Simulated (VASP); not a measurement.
# ScPd (Cmmm) in VASP: a series of runs

ScPd is run at these levels: PBEsol; tasks: single point.

Everything below comes from runs of VASP 6.6.1. Logs are shortened: lines on timing, memory, paths and dates and some standing lists are left out, and cuts for length are marked.

## Step 1: The cell of the first run

It takes space group Cmmm (No. 65, orthorhombic). Conventional cell: a = 4.504 Å, b = 4.782 Å, c = 3.283 Å, α = 90.00°, β = 90.00°, γ = 90.00°. Sc (site symmetry mmm) has 8 Pd at 2.79 to 2.90 Å and 6 Sc at 3.28 Å within 3.7 Å. Within 3.7 Å of Pd (site symmetry mmm) lie 8 Sc at 2.79 to 2.90 Å and 6 Pd at 3.28 Å.

## Step 2: Single point, PBEsol (strain -0.0600 x Voigt [0, 0, 0, 0, 1, 0])

Contents of INCAR:

```
SYSTEM = ScPd
PREC = Accurate
ENCUT = 520
EDIFF = 1E-7
ISMEAR = 0
SIGMA = 0.15
LREAL = .False.
LASPH = .True.
NELM = 80
ALGO = Fast
ISIF = 2
LWAVE = .False.
LCHARG = .True.
GGA = PS
LELF = .True.
LVHAR = .True.
NBANDS = 18
```

Contents of KPOINTS:

```
Automatic mesh
0
Gamma
  14 14 14
  0 0 0
```

Contents of POSCAR:

```
ScPd
1.0
    3.2830000000      0.0000000000     -0.0984900000
    0.0000000000      3.2830000000      0.0000000000
   -0.0984900000      0.0000000000      3.2830000000
Sc Pd
1 1
Direct
    0.5000000000      0.5000000000      0.5000000000
    0.0000000000      0.0000000000      0.0000000000
```

Potentials or basis: VASP PAW PBE potentials, release 64 (Sc_sv, Pd).

Command:

```sh
cat potpaw_PBE.64/Sc_sv/POTCAR potpaw_PBE.64/Pd/POTCAR > POTCAR
mpirun -np 1 vasp_std > vasp.out
```

OUTCAR:

```text
SYSTEM = ScPd
   PREC = Accurate
   ENCUT = 520
   EDIFF = 1E-7
   ISMEAR = 0
   LREAL = .False.
   LASPH = .True.
   NELM = 80
   ISIF = 2
   GGA = PS

 ion  position               nearest neighbor table
   1  0.500  0.500  0.500-   2 2.79   2 2.79   2 2.79   2 2.79   2 2.90   2 2.90   2 2.90   2 2.90

   2  0.000  0.000  0.000-   1 2.79   1 2.79   1 2.79   1 2.79   1 2.90   1 2.90   1 2.90   1 2.90

  LATTYP: Found a base centered orthorhombic cell.
 ALAT       =     4.5035772315
 B/A-ratio  =     1.0618556701
 C/A-ratio  =     0.7289760631

  Lattice vectors:

 A1 = (  -0.0984900000,   0.0000000000,   3.2830000000)
 A2 = (   3.2830000000,   0.0000000000,  -0.0984900000)
 A3 = (   0.0000000000,   3.2830000000,   0.0000000000)

Analysis of symmetry for initial positions (statically):
=====================================================================
 Subroutine PRICEL returns:
 Original cell was already a primitive cell.

 Routine SETGRP: Setting up the symmetry group for a
 base centered orthorhombic supercell.

 Subroutine GETGRP returns: Found  8 space group operations
 (whereof  8 operations were pure point group operations)
 out of a pool of  8 trial point group operations.

The static configuration has the point symmetry D_2h.

Analysis of symmetry for dynamics (positions and initial velocities):
=====================================================================
 Subroutine PRICEL returns:
 Original cell was already a primitive cell.

 Routine SETGRP: Setting up the symmetry group for a
 base centered orthorhombic supercell.

 Subroutine GETGRP returns: Found  8 space group operations
 (whereof  8 operations were pure point group operations)
 out of a pool of  8 trial point group operations.

The dynamic configuration has the point symmetry D_2h.

 Subroutine INISYM returns: Found  8 space group operations
 (whereof  8 operations are pure point group operations),
 and found     1 'primitive' translations

----------------------------------------------------------------------------------------

                                     Primitive cell

  volume of cell :      35.3526

  direct lattice vectors                    reciprocal lattice vectors
[... 75 lines left out ...]
   NGX,Y,Z   is equivalent  to a cutoff of  12.15, 12.15, 12.15 a.u.
   NGXF,Y,Z  is equivalent  to a cutoff of  24.30, 24.31, 24.30 a.u.
 SYSTEM =  ScPd
   PREC   = accura    normal or accurate (medium, high low for compatibility)
   ISTART =      0    job   : 0-new  1-cont  2-samecut
   ICHARG =      2    charge: 1-file 2-atom 10-const
   ISPIN  =      1    spin polarized calculation?
   LNONCOLLINEAR =      F non collinear calculations
   LSORBIT =      F    spin-orbit coupling
   LASPH  =      T    aspherical Exc in radial PAW
   ENCUT  =  520.0 eV  38.22 Ry    6.18 a.u.   6.11  6.10  6.11*2*pi/ulx,y,z
   NELM   =     80;   NELMIN=  2; NELMDL= -5     # of ELM steps
   EDIFF  = 0.1E-06   stopping-criterion for ELM
   LREAL  =      F    real-space projection
   EDIFFG = 0.1E-05   stopping-criterion for IOM
   NSW    =      0    number of steps for IOM
   IBRION =     -1    ionic relax: 0-MD 1-quasi-New 2-CG
   NFREE  =      0    steps in history (QN), initial steepest desc. (CG)
   ISIF   =      2    stress and relaxation
   ISYM   =      2    0-nonsym 1-usesym 2-fastsym
   POTIM  = 0.5000    time-step for ionic-motion
   TEBEG  =    0.0;   TEEND  =   0.0 temperature during run
   PSTRESS=    0.0 pullay stress
   NELECT =      21.0000    total number of electrons
   NUPDOWN=      -1.0000    fix difference up-down
   EMIN   =  10.00;   EMAX   =-10.00  energy-range for DOS
   EFERMI =   0.00;   METHOD = LEGACY
   ISMEAR =     0;   SIGMA  =   0.15  broadening in eV -4-tet -1-fermi 0-gaus
   EFERMI_NEDOS =   21; number of points for ismear=-14 and -15
   IALGO  =     68    algorithm
   IMIX   =      4    mixing-type and parameters
     AMIX     =   0.40;   BMIX     =  1.00
     AMIX_MAG =   1.60;   BMIX_MAG =  1.00
  volume/ion in A,a.u.               =      17.68       119.29
  Fermi-wavevector in a.u.,A,eV,Ry     =   1.376176  2.600596 25.767544  1.893861
  Thomas-Fermi vector in A             =   2.501445
   LORBIT       =      0    0 simple, 1 ext, 2 COOP (PROOUT), +10 PAW based schemes
   GGA     = PS    functional components
   LHFCALC =     F    Hartree Fock is set to
   AEXX    =    0.0000 exact exchange contribution
   IVDW    =     0    specifies the selected vdW correction
   LEPSILON=     F    determine dielectric tensor
   LRPA    =     F    only Hartree local field effects (RPA)
 non-spin polarized calculation
 RMM-DIIS sequential band-by-band and
 Gauss-broadening in eV      SIGMA  =   0.15
  energy-cutoff  :      520.00
  volume of cell :       35.35
 maximum number of plane-waves:       972
   NGX = 13   NGY = 13   NGZ = 13

 number of electron      21.0000002 magnetization

 Free energy of the ion-electron system (eV)
  ---------------------------------------------------
  ext. energy  EPLUGINS =         0.00000000
  ---------------------------------------------------
  free energy    TOTEN  =       -14.33896840 eV

  energy without entropy =      -14.32707525  energy(sigma->0) =      -14.33302183

 E-fermi :   7.3250     XC(G=0): -11.8680

 val. band max:        7.3184147282   @ k =   0.4286   0.4286   0.2143
 cond. band min:       7.3318885499   @ k =  -0.4286   0.2143   0.3571
 fundamental gap:      0.0134738217
 Fermi energy:         7.3249872790

 k-point     1 :       0.0000    0.0000    0.0000
  band No.  band energies     occupation
      1     -42.3203      2.00000
      2     -20.9421      2.00000
      3     -20.9383      2.00000
      4     -20.9308      2.00000
      5       0.5002      2.00000
      6       2.5787      2.00000
[... 481 lines left out ...]
      5       2.9152      2.00000
      6       3.4456      2.00000
[... 10 lines left out ...]
     17      18.5209      0.00000
     18      19.4265      0.00000

 [... further k-points ...]
[... 5 lines left out ...]
  --------------------------------------------------------------------------------------
  -------------------------------------------------------------------------------------
  Total       -0.3053425     -0.2847046     -0.3053425      0.0000000      0.0000000      0.6294755
  in kB      -13.8380937    -12.9027831    -13.8380937      0.0000000      0.0000000     28.5277677
  external PRESSURE =     -13.5263235 kB  Pullay stress =       0.0000000 kB

 VOLUME and BASIS-vectors are now :
 -----------------------------------------------------------------------------
  energy-cutoff  :      520.00
  volume of cell :       35.35
      direct lattice vectors                 reciprocal lattice vectors
     3.283000000  0.000000000 -0.098490000     0.304873838  0.000000000  0.009146215
     0.000000000  3.283000000  0.000000000     0.000000000  0.304599452  0.000000000
    -0.098490000  0.000000000  3.283000000     0.009146215  0.000000000  0.304873838

 POSITION                                       TOTAL-FORCE (eV/Angst)
 -----------------------------------------------------------------------------------
      1.59225      1.64150      1.59225        -0.000000      0.000000      0.000000
      0.00000      0.00000      0.00000         0.000000      0.000000      0.000000
 -----------------------------------------------------------------------------------
    total drift:                                0.000000      0.000000     -0.000000

  FREE ENERGIE OF THE ION-ELECTRON SYSTEM (eV)
  ---------------------------------------------------
  free  energy   TOTEN  =       -14.3389683984 eV

  energy  without entropy=      -14.3270752529  energy(sigma->0) =      -14.33302183
```

OSZICAR:

```text
N       E                     dE             d eps       ncg     rms          rms(c)
DAV:   1     0.198095441525E+03    0.19810E+03   -0.10178E+04 16552   0.119E+03
DAV:   2    -0.722761395757E+01   -0.20532E+03   -0.19866E+03 16660   0.369E+02
DAV:   3    -0.156487126807E+02   -0.84211E+01   -0.81359E+01 20698   0.858E+01
DAV:   4    -0.158339937684E+02   -0.18528E+00   -0.18471E+00 22972   0.126E+01
DAV:   5    -0.158385528674E+02   -0.45591E-02   -0.45588E-02 21252   0.165E+00    0.866E+00
RMM:   6    -0.145077177711E+02    0.13308E+01   -0.12804E+00 17479   0.128E+01    0.360E+00
RMM:   7    -0.143669228572E+02    0.14079E+00   -0.17310E+00 21548   0.103E+01    0.130E+00
RMM:   8    -0.143459421082E+02    0.20981E-01   -0.12074E-01 20302   0.439E+00    0.659E-01
RMM:   9    -0.143397575867E+02    0.61845E-02   -0.32378E-02 19656   0.186E+00    0.416E-01
RMM:  10    -0.143390353839E+02    0.72220E-03   -0.47544E-03 21998   0.620E-01    0.690E-02
RMM:  11    -0.143389888749E+02    0.46509E-04   -0.67620E-04 23217   0.243E-01    0.592E-02
RMM:  12    -0.143389659524E+02    0.22922E-04   -0.18929E-04 22396   0.117E-01    0.170E-02
RMM:  13    -0.143389692559E+02   -0.33035E-05   -0.43791E-05 22951   0.479E-02    0.138E-02
RMM:  14    -0.143389676656E+02    0.15903E-05   -0.12223E-05 22255   0.262E-02    0.511E-03
RMM:  15    -0.143389683137E+02   -0.64816E-06   -0.38823E-06 22916   0.143E-02    0.469E-03
RMM:  16    -0.143389684189E+02   -0.10511E-06   -0.79679E-07 18542   0.796E-03    0.700E-03
RMM:  17    -0.143389683984E+02    0.20455E-07   -0.27726E-07 14873   0.517E-03
   1 F= -.14338968E+02 E0= -.14333022E+02  d E =-.118931E-01
```

Run time: 7.3 min. Hardware: 1 thread of Oxide Virtual Turin-like, shared host; peak memory 0.36 GiB.

What came out:

```
Free energy : -14.3390 eV
Pressure    : -1.4 GPa
```

Stress tensor (GPa, compression positive):
```
-1.38  0.00  2.85
 0.00 -1.29  0.00
 2.85  0.00 -1.38
```

Levels at points of the mesh, in eV from the Fermi level:
```tsv
k point	band 8	band 9	band 10	band 11	band 12	band 13
(0.00, 0.00, 0.00)	-3.07	-2.91	-2.74	1.16	1.17	3.14
(0.50, 0.00, 0.00)	-3.16	-3.06	-2.61	-0.74	-0.02	1.31
(0.00, 0.50, 0.00)	-3.13	-3.07	-2.62	-0.75	0.02	1.23
(0.50, 0.50, 0.00)	-3.68	-2.01	-0.58	0.61	0.61	1.63
(0.50, 0.00, 0.50)	-3.59	-2.02	-0.58	0.21	1.03	1.66
(0.50, 0.50, 0.50)	-1.98	-1.97	-1.30	-1.15	-1.00	3.65
```

Caveat: the cell differs from its parent crystal (strain -0.0600 x Voigt [0, 0, 0, 0, 1, 0]); the PAW data sets were made with another functional, which shifts forces and pressure a little.

## Step 3: Single point, PBEsol (strain +0.0450 x Voigt [0, 0, 0, 0, 1, 0])

Contents of INCAR:

```
PREC = Accurate
ENCUT = 520
EDIFF = 1E-7
ISMEAR = 0
SIGMA = 0.15
LREAL = F
LASPH = T
NELM = 80
ALGO = Fast
ISIF = 2
LWAVE = F
LCHARG = F
GGA = PS
NBANDS = 18
```

Contents of KPOINTS:

```
regular mesh
0
Gamma
  14 14 14
```

Contents of POSCAR:

```
ScPd
1.0
    3.2830000000      0.0000000000      0.0738675000
    0.0000000000      3.2830000000      0.0000000000
    0.0738675000      0.0000000000      3.2830000000
Sc Pd
1 1
Direct
    0.5000000000      0.5000000000      0.5000000000
    0.0000000000      0.0000000000      0.0000000000
```

Potentials or basis: VASP PAW PBE potentials, release 64 (Sc_sv, Pd).

Command:

```sh
cat potpaw_PBE.64/Sc_sv/POTCAR potpaw_PBE.64/Pd/POTCAR > POTCAR
mpirun -np 1 vasp_std > vasp.out
```

OUTCAR:

```text
PREC = Accurate
   ENCUT = 520
   EDIFF = 1E-7
   ISMEAR = 0
   LREAL = F
   LASPH = T
   NELM = 80
   ISIF = 2
   GGA = PS

 ion  position               nearest neighbor table
   1  0.500  0.500  0.500-   2 2.80   2 2.80   2 2.80   2 2.80   2 2.89   2 2.89   2 2.89   2 2.89

   2  0.000  0.000  0.000-   1 2.80   1 2.80   1 2.80   1 2.80   1 2.89   1 2.89   1 2.89   1 2.89

  LATTYP: Found a base centered orthorhombic cell.
 ALAT       =     4.5383987050
 B/A-ratio  =     1.0460358056
 C/A-ratio  =     0.7233828964

  Lattice vectors:

 A1 = (  -3.2830000000,   0.0000000000,  -0.0738675000)
 A2 = (   0.0738675000,   0.0000000000,   3.2830000000)
 A3 = (   0.0000000000,   3.2830000000,   0.0000000000)

Analysis of symmetry for initial positions (statically):
=====================================================================
 Subroutine PRICEL returns:
 Original cell was already a primitive cell.

 Routine SETGRP: Setting up the symmetry group for a
 base centered orthorhombic supercell.

[... 157 lines left out ...]
 number of electron      21.0000002 magnetization

 Free energy of the ion-electron system (eV)
  ---------------------------------------------------
  ext. energy  EPLUGINS =         0.00000000
  ---------------------------------------------------
  free energy    TOTEN  =       -14.34714156 eV

  energy without entropy =      -14.33553137  energy(sigma->0) =      -14.34133647

 E-fermi :   7.3209     XC(G=0): -11.8666

 val. band max:        7.3107646479   @ k =   0.5000   0.0000  -0.0000
 cond. band min:       7.3222421902   @ k =   0.4286   0.2143   0.4286
 fundamental gap:      0.0114775423
 Fermi energy:         7.3208696324

 k-point     1 :       0.0000    0.0000    0.0000
  band No.  band energies     occupation
      1     -42.3269      2.00000
      2     -20.9470      2.00000
      3     -20.9438      2.00000
      4     -20.9387      2.00000
      5       0.4964      2.00000
      6       2.5851      2.00000
[... 481 lines left out ...]
      5       2.9142      2.00000
      6       3.4440      2.00000
[... 10 lines left out ...]
     17      18.5122      0.00000
     18      19.4264      0.00000

 [... further k-points ...]
[... 5 lines left out ...]
  --------------------------------------------------------------------------------------
  -------------------------------------------------------------------------------------
  Total       -0.3353199     -0.3226445     -0.3353199      0.0000000      0.0000000     -0.4739238
  in kB      -15.1906789    -14.6164555    -15.1906789      0.0000000      0.0000000    -21.4697176
  external PRESSURE =     -14.9992711 kB  Pullay stress =       0.0000000 kB

 VOLUME and BASIS-vectors are now :
 -----------------------------------------------------------------------------
  energy-cutoff  :      520.00
  volume of cell :       35.37
      direct lattice vectors                 reciprocal lattice vectors
     3.283000000  0.000000000  0.073867500     0.304753733  0.000000000 -0.006856959
     0.000000000  3.283000000  0.000000000     0.000000000  0.304599452  0.000000000
     0.073867500  0.000000000  3.283000000    -0.006856959  0.000000000  0.304753733

 POSITION                                       TOTAL-FORCE (eV/Angst)
 -----------------------------------------------------------------------------------
      1.67843      1.64150      1.67843         0.000000      0.000000      0.000000
      0.00000      0.00000      0.00000        -0.000000      0.000000      0.000000
 -----------------------------------------------------------------------------------
    total drift:                                0.000000      0.000000     -0.000000

  FREE ENERGIE OF THE ION-ELECTRON SYSTEM (eV)
  ---------------------------------------------------
  free  energy   TOTEN  =       -14.3471415594 eV

  energy  without entropy=      -14.3355313748  energy(sigma->0) =      -14.34133647
```

OSZICAR:

```text
N       E                     dE             d eps       ncg     rms          rms(c)
DAV:   1     0.197969410351E+03    0.19797E+03   -0.10159E+04 16608   0.119E+03
DAV:   2    -0.726264115505E+01   -0.20523E+03   -0.19850E+03 16732   0.368E+02
DAV:   3    -0.156529168573E+02   -0.83903E+01   -0.81006E+01 20418   0.857E+01
DAV:   4    -0.158442362026E+02   -0.19132E+00   -0.19073E+00 22704   0.127E+01
DAV:   5    -0.158492322463E+02   -0.49960E-02   -0.49957E-02 21322   0.176E+00    0.865E+00
RMM:   6    -0.145158855149E+02    0.13333E+01   -0.12848E+00 17488   0.128E+01    0.359E+00
RMM:   7    -0.143749974392E+02    0.14089E+00   -0.17346E+00 21541   0.103E+01    0.131E+00
RMM:   8    -0.143540922454E+02    0.20905E-01   -0.11882E-01 20372   0.436E+00    0.658E-01
RMM:   9    -0.143479219383E+02    0.61703E-02   -0.32273E-02 19603   0.186E+00    0.414E-01
RMM:  10    -0.143472071559E+02    0.71478E-03   -0.47407E-03 21898   0.620E-01    0.683E-02
RMM:  11    -0.143471629393E+02    0.44217E-04   -0.66864E-04 23156   0.240E-01    0.595E-02
RMM:  12    -0.143471394143E+02    0.23525E-04   -0.19580E-04 22408   0.119E-01    0.170E-02
RMM:  13    -0.143471424161E+02   -0.30018E-05   -0.43843E-05 22953   0.478E-02    0.138E-02
RMM:  14    -0.143471408291E+02    0.15870E-05   -0.11961E-05 22299   0.254E-02    0.519E-03
RMM:  15    -0.143471414956E+02   -0.66651E-06   -0.37393E-06 22673   0.134E-02    0.486E-03
RMM:  16    -0.143471416029E+02   -0.10722E-06   -0.68872E-07 18350   0.792E-03    0.766E-03
RMM:  17    -0.143471415594E+02    0.43504E-07   -0.24948E-07 14327   0.507E-03
   1 F= -.14347142E+02 E0= -.14341336E+02  d E =-.116102E-01
```

Wall time 6.7 min (1 thread of Oxide Virtual Turin-like, shared host); peak memory 0.35 GiB.

Results:

```
Free energy : -14.3471 eV
Pressure    : -1.5 GPa
```

Caveat: the cell differs from its parent crystal (strain +0.0450 x Voigt [0, 0, 0, 0, 1, 0]); the PAW data sets were made with another functional, which shifts forces and pressure a little.

## Step 4: Single point, PBEsol (strain +0.0525 x Voigt [0, 0, 0, 0, 1, 0])

Contents of INCAR:

```
SYSTEM = ScPd
ALGO     = Fast           ! electronic algorithm
EDIFF    = 1E-6           ! SCF threshold, eV
ENCUT    = 520            ! plane-wave cutoff, eV
GGA      = PS             ! functional
ISIF     = 2              ! what is computed and relaxed
ISMEAR   = 0              ! smearing method
LASPH    = .True.         ! aspherical terms in the spheres
LCHARG   = .False.        ! write CHGCAR
LREAL    = .False.        ! projectors in reciprocal space
LWAVE    = .False.        ! write WAVECAR
NBANDS   = 18             ! bands
NELM     = 80             ! most SCF steps
PREC     = Accurate       ! precision mode
SIGMA    = 0.15           ! smearing width, eV
```

Contents of KPOINTS:

```
k-points
0
Gamma
  14 14 14
  0 0 0
```

Contents of POSCAR:

```
ScPd
1.0
    3.2830000000      0.0000000000      0.0861787500
    0.0000000000      3.2830000000      0.0000000000
    0.0861787500      0.0000000000      3.2830000000
Sc Pd
1 1
Direct
    0.5000000000      0.5000000000      0.5000000000
    0.0000000000      0.0000000000      0.0000000000
```

Command:

```sh
cat potpaw_PBE.64/Sc_sv/POTCAR potpaw_PBE.64/Pd/POTCAR > POTCAR
mpirun -np 1 vasp_std > vasp.out
```

It took 6.3 min on 1 thread of Oxide Virtual Turin-like, shared host; peak memory 0.35 GiB.

The run converged. Its results:

- Free energy: -14.3433 eV
- Pressure: -1.4 GPa

Stress tensor (GPa, compression positive):
```
-1.44  0.00 -2.50
 0.00 -1.37  0.00
-2.50  0.00 -1.44
```

Levels at points of the mesh, in eV from the Fermi level:
```
           k point  band 8  band 9  band 10  band 11  band 12  band 13
(0.00, 0.00, 0.00)   -3.04   -2.90    -2.75     1.16     1.17     3.16
(0.50, 0.00, 0.00)   -3.16   -3.06    -2.61    -0.74    -0.01     1.31
(0.00, 0.50, 0.00)   -3.14   -3.07    -2.61    -0.75     0.01     1.24
(0.50, 0.50, 0.00)   -3.68   -2.01    -0.58     0.60     0.60     1.63
(0.50, 0.00, 0.50)   -3.60   -2.02    -0.58     0.25     0.97     1.65
(0.50, 0.50, 0.50)   -1.98   -1.97    -1.28    -1.15    -1.02     3.65
```

Caveat: the cell differs from its parent crystal (strain +0.0525 x Voigt [0, 0, 0, 0, 1, 0]); the PAW data sets were made with another functional, which shifts forces and pressure a little.

## Step 5: The runs side by side

| cell | further INCAR settings | gap on the mesh (eV) | pressure (GPa) |
| --- | --- | --- | --- |
| a = 3.284, b = 3.283 Å, angles 90.0, 93.4, 90.0°, 2 atoms | ALGO = Fast; EDIFF = 1e-07; NBANDS = 18 | none | -1.4 |
| a = 3.284, b = 3.283 Å, angles 90.0, 87.4, 90.0°, 2 atoms | ALGO = Fast; EDIFF = 1e-07; NBANDS = 18 | none | -1.5 |
| a = 3.284, b = 3.283 Å, angles 90.0, 87.0, 90.0°, 2 atoms | ALGO = Fast; EDIFF = 1e-06; NBANDS = 18 | none | -1.4 |

Alike in all rows: task single point; level PBEsol; potentials or basis VASP PAW PBE potentials, release 64 (Sc_sv, Pd); no spin polarisation; k mesh 14 × 14 × 14; cutoff (eV) 520; smearing gaussian 0.15 eV.

Caveats: the PAW data sets were made with another functional, which shifts forces and pressure a little.

Total energies depend on the potentials used, so only differences within one code and one set of settings carry meaning.
